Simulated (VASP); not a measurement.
# K3InI6 (Fm-3m) in VASP: single point with PBEsol

Aim: the single point of K3InI6 with PBEsol.

All numbers are computed with VASP 6.6.1; they aren't measurements. Logs are shortened: lines on timing, memory, paths and dates and some standing lists are left out, and cuts for length are marked.

## 1. The cell of the first run

It takes space group Fm-3m (No. 225, cubic). The conventional cell has a = 12.424 Å, b = 12.424 Å, c = 12.424 Å, α = 90.00°, β = 90.00°, γ = 90.00°. K (site symmetry -43m) has 12 I at 4.40 Å and 4 K at 5.38 Å and 4 In at 5.38 Å within 5.8 Å. Within 4.3 Å of K (site symmetry m-3m) lie 6 I at 3.30 Å. In (site symmetry m-3m) has 6 I at 2.91 Å within 3.8 Å. Within 3.8 Å of I (site symmetry 4mm) lie 1 In at 2.91 Å and 1 K at 3.30 Å.

## 2. Single point, PBEsol

File INCAR:

```
PREC = Accurate
ENCUT = 520
EDIFF = 1E-6
ISMEAR = 0
SIGMA = 0.01
LREAL = False
LASPH = True
NELM = 80
ALGO = Normal
ISIF = 2
LWAVE = False
LCHARG = False
GGA = PS
NBANDS = 52
```

File KPOINTS:

```
regular mesh
0
Gamma
  3 3 3
```

File POSCAR:

```
K3InI6
1.0
    0.0000000000      6.2117940000      6.2117940000
    6.2117940000      0.0000000000      6.2117940000
    6.2117940000      6.2117940000      0.0000000000
K In I
3 1 6
Direct
    0.7500000000      0.7500000000      0.7500000000
    0.2500000000      0.2500000000      0.2500000000
    0.5000000000      0.5000000000      0.5000000000
    0.0000000000      0.0000000000      0.0000000000
    0.7659940000      0.2340060000      0.2340060000
    0.2340060000      0.2340060000      0.7659940000
    0.2340060000      0.7659940000      0.7659940000
    0.2340060000      0.7659940000      0.2340060000
    0.7659940000      0.2340060000      0.7659940000
    0.7659940000      0.7659940000      0.2340060000
```

Potentials or basis: VASP PAW PBE potentials, release 64 (K_sv, In_d, I).

Started as:

```console
$ cat potpaw_PBE.64/K_sv/POTCAR potpaw_PBE.64/In_d/POTCAR potpaw_PBE.64/I/POTCAR > POTCAR
$ mpirun -np 1 vasp_std > vasp.out
```

OUTCAR:

```text
PREC = Accurate
   ENCUT = 520
   EDIFF = 1E-6
   ISMEAR = 0
   LREAL = False
   LASPH = True
   NELM = 80
   ISIF = 2
   GGA = PS

 ion  position               nearest neighbor table
   1  0.750  0.750  0.750-
   2  0.250  0.250  0.250-
   3  0.500  0.500  0.500-   5 3.30   6 3.30   7 3.30   8 3.30   9 3.30  10 3.30
   4  0.000  0.000  0.000-   5 2.91   6 2.91   7 2.91   8 2.91   9 2.91  10 2.91
   5  0.766  0.234  0.234-   4 2.91   3 3.30
   6  0.234  0.234  0.766-   4 2.91   3 3.30
   7  0.234  0.766  0.766-   4 2.91   3 3.30
   8  0.234  0.766  0.234-   4 2.91   3 3.30
   9  0.766  0.234  0.766-   4 2.91   3 3.30
  10  0.766  0.766  0.234-   4 2.91   3 3.30

  LATTYP: Found a face centered cubic cell.
 ALAT       =    12.4235880000

  Lattice vectors:

 A1 = (   0.0000000000,   6.2117940000,   6.2117940000)
 A2 = (   6.2117940000,   0.0000000000,   6.2117940000)
 A3 = (   6.2117940000,   6.2117940000,   0.0000000000)

Analysis of symmetry for initial positions (statically):
=====================================================================
 Subroutine PRICEL returns:
 Original cell was already a primitive cell.

 Routine SETGRP: Setting up the symmetry group for a
 face centered cubic supercell.

 Subroutine GETGRP returns: Found 48 space group operations
 (whereof 48 operations were pure point group operations)
 out of a pool of 48 trial point group operations.

The static configuration has the point symmetry O_h .

Analysis of symmetry for dynamics (positions and initial velocities):
=====================================================================
 Subroutine PRICEL returns:
 Original cell was already a primitive cell.

 Routine SETGRP: Setting up the symmetry group for a
 face centered cubic supercell.

 Subroutine GETGRP returns: Found 48 space group operations
 (whereof 48 operations were pure point group operations)
 out of a pool of 48 trial point group operations.

The dynamic configuration has the point symmetry O_h .

 Subroutine INISYM returns: Found 48 space group operations
 (whereof 48 operations are pure point group operations),
 and found     1 'primitive' translations

----------------------------------------------------------------------------------------

                                     Primitive cell

  volume of cell :     479.3813

  direct lattice vectors                    reciprocal lattice vectors
     0.000000000  6.211794000  6.211794000    -0.080492045  0.080492045  0.080492045
     6.211794000  0.000000000  6.211794000     0.080492045 -0.080492045  0.080492045
     6.211794000  6.211794000  0.000000000     0.080492045  0.080492045 -0.080492045

  length of vectors
     8.784803321  8.784803321  8.784803321     0.139416311  0.139416311  0.139416311

  position of ions in fractional coordinates (direct lattice)
     0.750000000  0.750000000  0.750000000
     0.250000000  0.250000000  0.250000000
     0.500000000  0.500000000  0.500000000
     0.000000000  0.000000000  0.000000000
     0.765994000  0.234006000  0.234006000
     0.234006000  0.234006000  0.765994000
     0.234006000  0.765994000  0.765994000
     0.234006000  0.765994000  0.234006000
     0.765994000  0.234006000  0.765994000
     0.765994000  0.765994000  0.234006000

  ion indices of the primitive-cell ions
   primitive index   ion index
                 1           1
                 2           2
                 3           3
                 4           4
                 5           5
                 6           6
                 7           7
                 8           8
                 9           9
                10          10

----------------------------------------------------------------------------------------

 KPOINTS: regular mesh

Automatic generation of k-mesh.
 Grid dimensions read from file:
 generate k-points for:    3    3    3

 Generating k-lattice:

  Cartesian coordinates                     Fractional coordinates (reciprocal lattice)
    -0.026830682  0.026830682  0.026830682     0.333333333  0.000000000  0.000000000
     0.026830682 -0.026830682  0.026830682     0.000000000  0.333333333  0.000000000
     0.026830682  0.026830682 -0.026830682     0.000000000  0.000000000  0.333333333

  Length of vectors
     0.046472104  0.046472104  0.046472104

  Shift w.r.t. Gamma in fractional coordinates (k-lattice)
     0.000000000  0.000000000  0.000000000

 Subroutine IBZKPT returns following result:
 ===========================================

 Found      4 irreducible k-points:

 Following reciprocal coordinates:
            Coordinates               Weight
  0.000000  0.000000  0.000000      1.000000
  0.333333  0.000000  0.000000      8.000000
  0.333333  0.333333  0.000000      6.000000
 -0.333333  0.333333  0.000000     12.000000
   k-points           NKPTS =      4   k-points in BZ     NKDIM =      4   number of bands    NBANDS=     52
   number of dos      NEDOS =    301   number of ions     NIONS =     10
   total plane-waves  NPLWV = 343000
   dimension x,y,z NGX =    70 NGY =   70 NGZ =   70
   dimension x,y,z NGXF=   140 NGYF=  140 NGZF=  140
   ions per type =               3   1   6
   NGX,Y,Z   is equivalent  to a cutoff of  13.25, 13.25, 13.25 a.u.
   NGXF,Y,Z  is equivalent  to a cutoff of  26.49, 26.49, 26.49 a.u.
 SYSTEM =  unknown system
   PREC   = accura    normal or accurate (medium, high low for compatibility)
   ISTART =      0    job   : 0-new  1-cont  2-samecut
   ICHARG =      2    charge: 1-file 2-atom 10-const
   ISPIN  =      1    spin polarized calculation?
   LNONCOLLINEAR =      F non collinear calculations
   LSORBIT =      F    spin-orbit coupling
   LASPH  =      T    aspherical Exc in radial PAW
   ENCUT  =  520.0 eV  38.22 Ry    6.18 a.u.  16.33 16.33 16.33*2*pi/ulx,y,z
   NELM   =     80;   NELMIN=  2; NELMDL= -5     # of ELM steps
   EDIFF  = 0.1E-05   stopping-criterion for ELM
   LREAL  =      F    real-space projection
   EDIFFG = 0.1E-04   stopping-criterion for IOM
   NSW    =      0    number of steps for IOM
   IBRION =     -1    ionic relax: 0-MD 1-quasi-New 2-CG
   NFREE  =      0    steps in history (QN), initial steepest desc. (CG)
   ISIF   =      2    stress and relaxation
   ISYM   =      2    0-nonsym 1-usesym 2-fastsym
   POTIM  = 0.5000    time-step for ionic-motion
   TEBEG  =    0.0;   TEEND  =   0.0 temperature during run
   PSTRESS=    0.0 pullay stress
   NELECT =      82.0000    total number of electrons
   NUPDOWN=      -1.0000    fix difference up-down
   EMIN   =  10.00;   EMAX   =-10.00  energy-range for DOS
   EFERMI =   0.00;   METHOD = LEGACY
   ISMEAR =     0;   SIGMA  =   0.01  broadening in eV -4-tet -1-fermi 0-gaus
   EFERMI_NEDOS =   21; number of points for ismear=-14 and -15
   IALGO  =     38    algorithm
   IMIX   =      4    mixing-type and parameters
     AMIX     =   0.40;   BMIX     =  1.00
     AMIX_MAG =   1.60;   BMIX_MAG =  1.00
  volume/ion in A,a.u.               =      47.94       323.50
  Fermi-wavevector in a.u.,A,eV,Ry     =   0.908767  1.717320 11.236465  0.825857
  Thomas-Fermi vector in A             =   2.032732
   LORBIT       =      0    0 simple, 1 ext, 2 COOP (PROOUT), +10 PAW based schemes
   GGA     = PS    functional components
   LHFCALC =     F    Hartree Fock is set to
   AEXX    =    0.0000 exact exchange contribution
   IVDW    =     0    specifies the selected vdW correction
   LEPSILON=     F    determine dielectric tensor
   LRPA    =     F    only Hartree local field effects (RPA)
 non-spin polarized calculation
 Gauss-broadening in eV      SIGMA  =   0.01
  energy-cutoff  :      520.00
  volume of cell :      479.38
 maximum number of plane-waves:     12939
 NGX is ok and might be reduce to    70
   NGX = 33   NGY = 33   NGZ = 33

 number of electron      82.0000004 magnetization

 Free energy of the ion-electron system (eV)
  ---------------------------------------------------
  ext. energy  EPLUGINS =         0.00000000
  ---------------------------------------------------
  free energy    TOTEN  =       -26.55838228 eV

  energy without entropy =      -26.55838228  energy(sigma->0) =      -26.55838228

 E-fermi :   0.4563     XC(G=0):  -7.1438

 val. band max:        0.3141125033   @ k =   0.0000   0.0000   0.0000
 cond. band min:       1.5650943573   @ k =   0.0000   0.0000   0.0000
 fundamental gap:      1.2509818540
 Fermi energy:         0.4563129572

 k-point     1 :       0.0000    0.0000    0.0000
  band No.  band energies     occupation
      1     -29.5695      2.00000
      2     -29.5695      2.00000
      3     -28.5643      2.00000
      4     -13.6724      2.00000
      5     -13.6724      2.00000
      6     -13.4999      2.00000
[... 44 lines left out ...]
     51       5.5632      0.00000
     52       5.5632      0.00000

 k-point     2 :       0.3333    0.0000    0.0000
  band No.  band energies     occupation
      1     -29.5695      2.00000
      2     -29.5695      2.00000
      3     -28.5643      2.00000
      4     -13.6731      2.00000
      5     -13.6731      2.00000
      6     -13.4999      2.00000
[... 44 lines left out ...]
     51       6.1214      0.00000
     52       6.2582      0.00000

 k-point     3 :       0.3333    0.3333    0.0000
  band No.  band energies     occupation
      1     -29.5695      2.00000
      2     -29.5695      2.00000
      3     -28.5643      2.00000
      4     -13.6733      2.00000
      5     -13.6723      2.00000
      6     -13.4999      2.00000
[... 44 lines left out ...]
     51       6.2885      0.00000
     52       6.2965      0.00000

 k-point     4 :      -0.3333    0.3333    0.0000
  band No.  band energies     occupation
      1     -29.5695      2.00000
      2     -29.5695      2.00000
      3     -28.5643      2.00000
      4     -13.6731      2.00000
      5     -13.6731      2.00000
      6     -13.4999      2.00000
[... 44 lines left out ...]
     51       6.2472      0.00000
     52       6.4075      0.00000

------------------------ aborting loop because EDIFF is reached ----------------------------------------

  FORCE on cell =-STRESS in cart. coord.  units (eV):
  Direction    XX          YY          ZZ          XY          YZ          ZX
  --------------------------------------------------------------------------------------
  -------------------------------------------------------------------------------------
  Total       -1.3731832     -1.3731832     -1.3731832     -0.0000000     -0.0000000      0.0000000
  in kB       -4.5894215     -4.5894215     -4.5894215     -0.0000000     -0.0000000      0.0000000
  external PRESSURE =      -4.5894215 kB  Pullay stress =       0.0000000 kB

 VOLUME and BASIS-vectors are now :
 -----------------------------------------------------------------------------
  energy-cutoff  :      520.00
  volume of cell :      479.38
      direct lattice vectors                 reciprocal lattice vectors
     0.000000000  6.211794000  6.211794000    -0.080492045  0.080492045  0.080492045
     6.211794000  0.000000000  6.211794000     0.080492045 -0.080492045  0.080492045
     6.211794000  6.211794000  0.000000000     0.080492045  0.080492045 -0.080492045

 POSITION                                       TOTAL-FORCE (eV/Angst)
 -----------------------------------------------------------------------------------
      9.31769      9.31769      9.31769         0.000000     -0.000000     -0.000000
      3.10590      3.10590      3.10590         0.000000     -0.000000      0.000000
      6.21179      6.21179      6.21179         0.000000     -0.000000      0.000000
      0.00000      0.00000      0.00000         0.000000     -0.000000      0.000000
      2.90719      6.21179      6.21179        -0.065386     -0.000000      0.000000
      6.21179      6.21179      2.90719         0.000000     -0.000000     -0.065386
      9.51639      6.21179      6.21179         0.065386     -0.000000      0.000000
      6.21179      2.90719      6.21179         0.000000     -0.065386      0.000000
      6.21179      9.51639      6.21179         0.000000      0.065386      0.000000
      6.21179      6.21179      9.51639         0.000000     -0.000000      0.065386
 -----------------------------------------------------------------------------------
    total drift:                                0.000000      0.000000      0.000000

  FREE ENERGIE OF THE ION-ELECTRON SYSTEM (eV)
  ---------------------------------------------------
  free  energy   TOTEN  =       -26.5583822829 eV

  energy  without entropy=      -26.5583822829  energy(sigma->0) =      -26.55838228
```

Run time: 5.1 min. Hardware: 1 thread of Intel Xeon 8259CL, shared host; peak memory 0.76 GiB.

What came out:

* Free energy: -26.5584 eV
* Pressure: -0.5 GPa
* Largest force: 0.065 eV/Å
* Band gap on the k mesh: 1.25 eV

Forces on the atoms (eV/Å):
```
K    0.000  0.000  0.000
K    0.000  0.000  0.000
K    0.000  0.000  0.000
In   0.000  0.000  0.000
I   -0.065  0.000  0.000
I    0.000  0.000 -0.065
I    0.065  0.000  0.000
I    0.000 -0.065  0.000
I    0.000  0.065  0.000
I    0.000  0.000  0.065
```

Levels at points of the mesh, in eV from the valence-band top:
```tsv
k point	band 37	band 38	band 39	band 40	band 41	band 42	band 43	band 44	band 45	band 46
(0.00, 0.00, 0.00)	-0.46	-0.46	0.00	0.00	0.00	1.25	3.19	3.85	4.69	4.69
```

Caveat: the PAW data sets were made with another functional, which shifts forces and pressure a little; spin-orbit coupling is left out, which moves the levels of the heavy elements.
